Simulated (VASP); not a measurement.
# CsMgF3 (Pm-3m) in VASP: notebook

Runs on CsMgF3. Level: PBEsol. Tasks: single point, relaxation of cell and atoms.

Program: VASP 6.6.1. These are calculated values, not measurements. Logs are shortened: lines on timing, memory, paths and dates and some standing lists are left out, and cuts for length are marked.

**1. The cell of the first run**

It takes space group Pm-3m (No. 221, cubic). The conventional cell has a = 4.180 Å, b = 4.180 Å, c = 4.180 Å, α = 90.00°, β = 90.00°, γ = 90.00°. Within 3.9 Å of Cs (site symmetry m-3m) lie 12 F at 2.96 Å and 8 Mg at 3.62 Å. Mg (site symmetry m-3m) has 6 F at 2.09 Å within 2.8 Å. F (site symmetry 4/mmm) has 2 Mg at 2.09 Å within 2.8 Å.

**2. Single point, PBEsol**

Contents of INCAR:

```
PREC = Accurate
ENCUT = 520
EDIFF = 1E-7
ISMEAR = 0
SIGMA = 0.02
LREAL = False
LASPH = True
NELM = 80
ALGO = Normal
ISIF = 2
LWAVE = False
LCHARG = False
GGA = PS
NBANDS = 24
```

Contents of KPOINTS:

```
regular mesh
0
Gamma
  6 6 6
```

Contents of POSCAR:

```
CsMgF3
1.0
    4.1801898016      0.0000000000      0.0000000000
    0.0000000000      4.1801898016      0.0000000000
    0.0000000000      0.0000000000      4.1801898016
Cs Mg F
1 1 3
Direct
    0.0000000000      0.0000000000      0.0000000000
    0.5000000000      0.5000000000      0.5000000000
    0.0000000000      0.5000000000      0.5000000000
    0.5000000000      0.0000000000      0.5000000000
    0.5000000000      0.5000000000      0.0000000000
```

Potentials or basis: VASP PAW PBE potentials, release 64 (Cs_sv, Mg, F).

Run with:

```bash
> cat potpaw_PBE.64/Cs_sv/POTCAR potpaw_PBE.64/Mg/POTCAR potpaw_PBE.64/F/POTCAR > POTCAR
> mpirun -np 1 vasp_std > vasp.out
```

OUTCAR:

```text
PREC = Accurate
   ENCUT = 520
   EDIFF = 1E-7
   ISMEAR = 0
   LREAL = False
   LASPH = True
   NELM = 80
   ISIF = 2
   GGA = PS

 ion  position               nearest neighbor table
   1  0.000  0.000  0.000-
   2  0.500  0.500  0.500-   3 2.09   4 2.09   5 2.09   5 2.09   4 2.09   3 2.09
   3  0.000  0.500  0.500-   2 2.09   2 2.09
   4  0.500  0.000  0.500-   2 2.09   2 2.09
   5  0.500  0.500  0.000-   2 2.09   2 2.09

  LATTYP: Found a simple cubic cell.
 ALAT       =     4.1801898016

  Lattice vectors:

 A1 = (   4.1801898016,   0.0000000000,   0.0000000000)
 A2 = (   0.0000000000,   4.1801898016,   0.0000000000)
 A3 = (   0.0000000000,   0.0000000000,   4.1801898016)

Analysis of symmetry for initial positions (statically):
=====================================================================
 Subroutine PRICEL returns:
 Original cell was already a primitive cell.

 Routine SETGRP: Setting up the symmetry group for a
 simple cubic supercell.

 Subroutine GETGRP returns: Found 48 space group operations
 (whereof 48 operations were pure point group operations)
 out of a pool of 48 trial point group operations.

The static configuration has the point symmetry O_h .

Analysis of symmetry for dynamics (positions and initial velocities):
=====================================================================
 Subroutine PRICEL returns:
 Original cell was already a primitive cell.

 Routine SETGRP: Setting up the symmetry group for a
 simple cubic supercell.

 Subroutine GETGRP returns: Found 48 space group operations
 (whereof 48 operations were pure point group operations)
 out of a pool of 48 trial point group operations.

The dynamic configuration has the point symmetry O_h .

 Subroutine INISYM returns: Found 48 space group operations
 (whereof 48 operations are pure point group operations),
 and found     1 'primitive' translations

----------------------------------------------------------------------------------------

                                     Primitive cell

  volume of cell :      73.0446

  direct lattice vectors                    reciprocal lattice vectors
     4.180189802  0.000000000  0.000000000     0.239223587  0.000000000  0.000000000
     0.000000000  4.180189802  0.000000000     0.000000000  0.239223587  0.000000000
     0.000000000  0.000000000  4.180189802     0.000000000  0.000000000  0.239223587

  length of vectors
     4.180189802  4.180189802  4.180189802     0.239223587  0.239223587  0.239223587

  position of ions in fractional coordinates (direct lattice)
     0.000000000  0.000000000  0.000000000
     0.500000000  0.500000000  0.500000000
     0.000000000  0.500000000  0.500000000
     0.500000000  0.000000000  0.500000000
     0.500000000  0.500000000  0.000000000

  ion indices of the primitive-cell ions
   primitive index   ion index
                 1           1
                 2           2
                 3           3
                 4           4
                 5           5

----------------------------------------------------------------------------------------

 KPOINTS: regular mesh

Automatic generation of k-mesh.
 Grid dimensions read from file:
 generate k-points for:    6    6    6

 Generating k-lattice:

  Cartesian coordinates                     Fractional coordinates (reciprocal lattice)
     0.039870598  0.000000000  0.000000000     0.166666667  0.000000000  0.000000000
     0.000000000  0.039870598  0.000000000     0.000000000  0.166666667  0.000000000
     0.000000000  0.000000000  0.039870598     0.000000000  0.000000000  0.166666667

  Length of vectors
     0.039870598  0.039870598  0.039870598

  Shift w.r.t. Gamma in fractional coordinates (k-lattice)
     0.000000000  0.000000000  0.000000000

 Subroutine IBZKPT returns following result:
 ===========================================

 Found     20 irreducible k-points:

 Following reciprocal coordinates:
            Coordinates               Weight
  0.000000  0.000000  0.000000      1.000000
  0.166667  0.000000  0.000000      6.000000
  0.333333  0.000000  0.000000      6.000000
  0.500000  0.000000  0.000000      3.000000
  0.166667  0.166667  0.000000     12.000000
  0.333333  0.166667  0.000000     24.000000
[... 12 lines left out ...]
  0.500000  0.500000  0.333333      6.000000
  0.500000  0.500000  0.500000      1.000000
   k-points           NKPTS =     20   k-points in BZ     NKDIM =     20   number of bands    NBANDS=     24
   number of dos      NEDOS =    301   number of ions     NIONS =      5
   total plane-waves  NPLWV =  32768
   dimension x,y,z NGX =    32 NGY =   32 NGZ =   32
   dimension x,y,z NGXF=    64 NGYF=   64 NGZF=   64
   ions per type =               1   1   3
   NGX,Y,Z   is equivalent  to a cutoff of  12.73, 12.73, 12.73 a.u.
   NGXF,Y,Z  is equivalent  to a cutoff of  25.45, 25.45, 25.45 a.u.
 SYSTEM =  unknown system
   PREC   = accura    normal or accurate (medium, high low for compatibility)
   ISTART =      0    job   : 0-new  1-cont  2-samecut
   ICHARG =      2    charge: 1-file 2-atom 10-const
   ISPIN  =      1    spin polarized calculation?
   LNONCOLLINEAR =      F non collinear calculations
   LSORBIT =      F    spin-orbit coupling
   LASPH  =      T    aspherical Exc in radial PAW
   ENCUT  =  520.0 eV  38.22 Ry    6.18 a.u.   7.77  7.77  7.77*2*pi/ulx,y,z
   NELM   =     80;   NELMIN=  2; NELMDL= -5     # of ELM steps
   EDIFF  = 0.1E-06   stopping-criterion for ELM
   LREAL  =      F    real-space projection
   EDIFFG = 0.1E-05   stopping-criterion for IOM
   NSW    =      0    number of steps for IOM
   IBRION =     -1    ionic relax: 0-MD 1-quasi-New 2-CG
   NFREE  =      0    steps in history (QN), initial steepest desc. (CG)
   ISIF   =      2    stress and relaxation
   ISYM   =      2    0-nonsym 1-usesym 2-fastsym
   POTIM  = 0.5000    time-step for ionic-motion
   TEBEG  =    0.0;   TEEND  =   0.0 temperature during run
   PSTRESS=    0.0 pullay stress
   NELECT =      32.0000    total number of electrons
   NUPDOWN=      -1.0000    fix difference up-down
   EMIN   =  10.00;   EMAX   =-10.00  energy-range for DOS
   EFERMI =   0.00;   METHOD = LEGACY
   ISMEAR =     0;   SIGMA  =   0.02  broadening in eV -4-tet -1-fermi 0-gaus
   EFERMI_NEDOS =   21; number of points for ismear=-14 and -15
   IALGO  =     38    algorithm
   IMIX   =      4    mixing-type and parameters
     AMIX     =   0.40;   BMIX     =  1.00
     AMIX_MAG =   1.60;   BMIX_MAG =  1.00
  volume/ion in A,a.u.               =      14.61        98.59
  Fermi-wavevector in a.u.,A,eV,Ry     =   1.243356  2.349602 21.033710  1.545934
  Thomas-Fermi vector in A             =   2.377670
   LORBIT       =      0    0 simple, 1 ext, 2 COOP (PROOUT), +10 PAW based schemes
   GGA     = PS    functional components
   LHFCALC =     F    Hartree Fock is set to
   AEXX    =    0.0000 exact exchange contribution
   IVDW    =     0    specifies the selected vdW correction
   LEPSILON=     F    determine dielectric tensor
   LRPA    =     F    only Hartree local field effects (RPA)
 non-spin polarized calculation
 Gauss-broadening in eV      SIGMA  =   0.02
  energy-cutoff  :      520.00
  volume of cell :       73.04
 maximum number of plane-waves:      1984
 NGX is ok and might be reduce to    32
   NGX = 15   NGY = 15   NGZ = 15

 number of electron      31.9999982 magnetization

 Free energy of the ion-electron system (eV)
  ---------------------------------------------------
  ext. energy  EPLUGINS =         0.00000000
  ---------------------------------------------------
  free energy    TOTEN  =       -24.60996371 eV

  energy without entropy =      -24.60996371  energy(sigma->0) =      -24.60996371

 E-fermi :  -0.7982     XC(G=0): -10.1613

 val. band max:       -0.8975717217   @ k =   0.0000   0.0000   0.0000
 cond. band min:       5.9499727412   @ k =   0.0000   0.0000   0.0000
 fundamental gap:      6.8475444629
 Fermi energy:        -0.7982261811

 k-point     1 :       0.0000    0.0000    0.0000
  band No.  band energies     occupation
      1     -20.9875      2.00000
      2     -20.2984      2.00000
      3     -20.2984      2.00000
      4     -17.4706      2.00000
      5      -5.1913      2.00000
      6      -5.1913      2.00000
[... 16 lines left out ...]
     23      12.4194      0.00000
     24      14.7270      0.00000

 k-point     2 :       0.1667    0.0000    0.0000
  band No.  band energies     occupation
      1     -20.9343      2.00000
      2     -20.3299      2.00000
      3     -20.2975      2.00000
      4     -17.4984      2.00000
      5      -5.1222      2.00000
      6      -5.0822      2.00000
[... 16 lines left out ...]
     23      12.2591      0.00000
     24      14.8881      0.00000

 k-point     3 :       0.3333    0.0000    0.0000
  band No.  band energies     occupation
      1     -20.7974      2.00000
      2     -20.4218      2.00000
      3     -20.2943      2.00000
      4     -17.5541      2.00000
      5      -4.9598      2.00000
      6      -4.8110      2.00000
[... 16 lines left out ...]
     23      12.1552      0.00000
     24      15.0916      0.00000
[... 406 lines left out ...]
 k-point    19 :       0.5000    0.5000    0.3333
  band No.  band energies     occupation
      1     -20.4517      2.00000
      2     -20.4471      2.00000
      3     -20.4471      2.00000
      4     -17.5621      2.00000
      5      -5.7588      2.00000
      6      -5.7588      2.00000
[... 16 lines left out ...]
     23      14.4138      0.00000
     24      14.4139      0.00000

 k-point    20 :       0.5000    0.5000    0.5000
  band No.  band energies     occupation
      1     -20.4430      2.00000
      2     -20.4430      2.00000
      3     -20.4430      2.00000
      4     -17.5412      2.00000
      5      -5.8774      2.00000
      6      -5.8774      2.00000
[... 16 lines left out ...]
     23      14.9198      0.00000
     24      14.9198      0.00000

------------------------ aborting loop because EDIFF is reached ----------------------------------------

  FORCE on cell =-STRESS in cart. coord.  units (eV):
  Direction    XX          YY          ZZ          XY          YZ          ZX
  --------------------------------------------------------------------------------------
  -------------------------------------------------------------------------------------
  Total       -0.1482229     -0.1482229     -0.1482229     -0.0000000     -0.0000000      0.0000000
  in kB       -3.2511566     -3.2511566     -3.2511566     -0.0000000     -0.0000000      0.0000000
  external PRESSURE =      -3.2511566 kB  Pullay stress =       0.0000000 kB

 VOLUME and BASIS-vectors are now :
 -----------------------------------------------------------------------------
  energy-cutoff  :      520.00
  volume of cell :       73.04
      direct lattice vectors                 reciprocal lattice vectors
     4.180189802  0.000000000  0.000000000     0.239223587  0.000000000  0.000000000
     0.000000000  4.180189802  0.000000000     0.000000000  0.239223587  0.000000000
     0.000000000  0.000000000  4.180189802     0.000000000  0.000000000  0.239223587

 POSITION                                       TOTAL-FORCE (eV/Angst)
 -----------------------------------------------------------------------------------
      0.00000      0.00000      0.00000         0.000000      0.000000      0.000000
      2.09009      2.09009      2.09009         0.000000      0.000000      0.000000
      0.00000      2.09009      2.09009         0.000000      0.000000      0.000000
      2.09009      0.00000      2.09009         0.000000      0.000000      0.000000
      2.09009      2.09009      0.00000         0.000000      0.000000      0.000000
 -----------------------------------------------------------------------------------
    total drift:                                0.000000     -0.000000     -0.000000

  FREE ENERGIE OF THE ION-ELECTRON SYSTEM (eV)
  ---------------------------------------------------
  free  energy   TOTEN  =       -24.6099637133 eV

  energy  without entropy=      -24.6099637133  energy(sigma->0) =      -24.60996371
```

Run time: 38 s. Hardware: 1 thread of AMD EPYC 7R43 (Zen 3), shared host; peak memory 0.16 GiB.

Results:

```yaml
Free_energy: -24.6100 eV
Pressure: -0.3 GPa
Band_gap_on_the_k_mesh: 6.85 eV
```

Caveat: the PAW data sets were made with another functional, which shifts forces and pressure a little; spin-orbit coupling is left out, which moves the levels of the heavy elements.

**3. Relaxation of cell and atoms, PBEsol**

This run uses another cell than the first one, of 15.38 Å³/atom.

Contents of INCAR:

```
PREC = Accurate
ENCUT = 600
EDIFF = 1E-6
ISMEAR = 0
SIGMA = 0.02
LREAL = False
LASPH = True
NELM = 60
ALGO = Normal
ISIF = 3
LWAVE = False
LCHARG = False
GGA = PS
IBRION = 2
NSW = 100
EDIFFG = -0.005
```

Contents of KPOINTS:

```
Automatic mesh
0
Gamma
  6 6 6
```

Edit POSCAR of step 2 so:

```diff
@@ -2,5 +2,5 @@
 1.0
-    4.1801898016      0.0000000000      0.0000000000
-    0.0000000000      4.1801898016      0.0000000000
-    0.0000000000      0.0000000000      4.1801898016
+    4.2523070000      0.0000000000      0.0000000000
+    0.0000000000      4.2523070000      0.0000000000
+    0.0000000000      0.0000000000      4.2523070000
 Cs Mg F
```

Potentials or basis: VASP PAW PBE potentials, release 64 (Cs_sv, Mg, F).

Run with:

```bash
> cat potpaw_PBE.64/Cs_sv/POTCAR potpaw_PBE.64/Mg/POTCAR potpaw_PBE.64/F/POTCAR > POTCAR
> mpirun -np 1 vasp_std > vasp.out
```

Wall time 2.5 min (1 thread of AMD EPYC 7R43 (Zen 3), shared host); peak memory 0.19 GiB.

Results (log left out):

```yaml
Free_energy: -24.6261 eV
Relaxed_volume: 14.52 Å³/atom
Relaxed_cell: a = 4.172 Å, b = 4.172 Å, c = 4.172 Å, α = 90.00°, β = 90.00°, γ = 90.00°
Space_group_after_relaxing_to_0.1_Å: Pm-3m (No. 221)
Energy_gained_by_relaxing: 10.1 meV/atom
Ionic_steps: 3
Pressure_after_relaxing: 0.0 GPa
Band_gap_on_the_k_mesh: 6.89 eV
```

The path:
```tsv
step	energy change (eV)	largest force (eV/Å)	pressure (GPa)	volume (Å³)
1	0.0000	0.0000	-3.56	76.89
2	-0.0497	0.0000	-0.54	73.15
3	-0.0507	0.0000	-0.01	72.60
```

Final structure:
```yaml
crystal:
  lattice:
    - [4.17169, 0.00000, 0.00000]
    - [0.00000, 4.17169, 0.00000]
    - [0.00000, 0.00000, 4.17169]
  atoms:
    - { symbol: Cs, position: [0.00000, 0.00000, 0.00000] }
    - { symbol: Mg, position: [0.50000, 0.50000, 0.50000] }
    - { symbol: F, position: [0.00000, 0.50000, 0.50000] }
    - { symbol: F, position: [0.50000, 0.00000, 0.50000] }
    - { symbol: F, position: [0.50000, 0.50000, 0.00000] }
```

Levels at points of the mesh, in eV from the valence-band top:
| k point | band 13 | band 14 | band 15 | band 16 | band 17 | band 18 | band 19 | band 20 |
| --- | --- | --- | --- | --- | --- | --- | --- | --- |
| (0.00, 0.00, 0.00) | -0.83 | 0.00 | 0.00 | 0.00 | 6.89 | 8.46 | 8.46 | 11.36 |
| (0.50, 0.00, 0.00) | -0.77 | -0.77 | -0.47 | -0.47 | 9.58 | 9.64 | 9.79 | 11.81 |
| (0.50, 0.50, 0.00) | -1.23 | -0.30 | -0.20 | -0.20 | 9.21 | 10.68 | 11.95 | 11.95 |
| (0.50, 0.50, 0.50) | -0.28 | -0.13 | -0.13 | -0.13 | 8.85 | 8.85 | 8.85 | 12.73 |

Caveat: the PAW data sets were made with another functional, which shifts forces and pressure a little; spin-orbit coupling is left out, which moves the levels of the heavy elements.
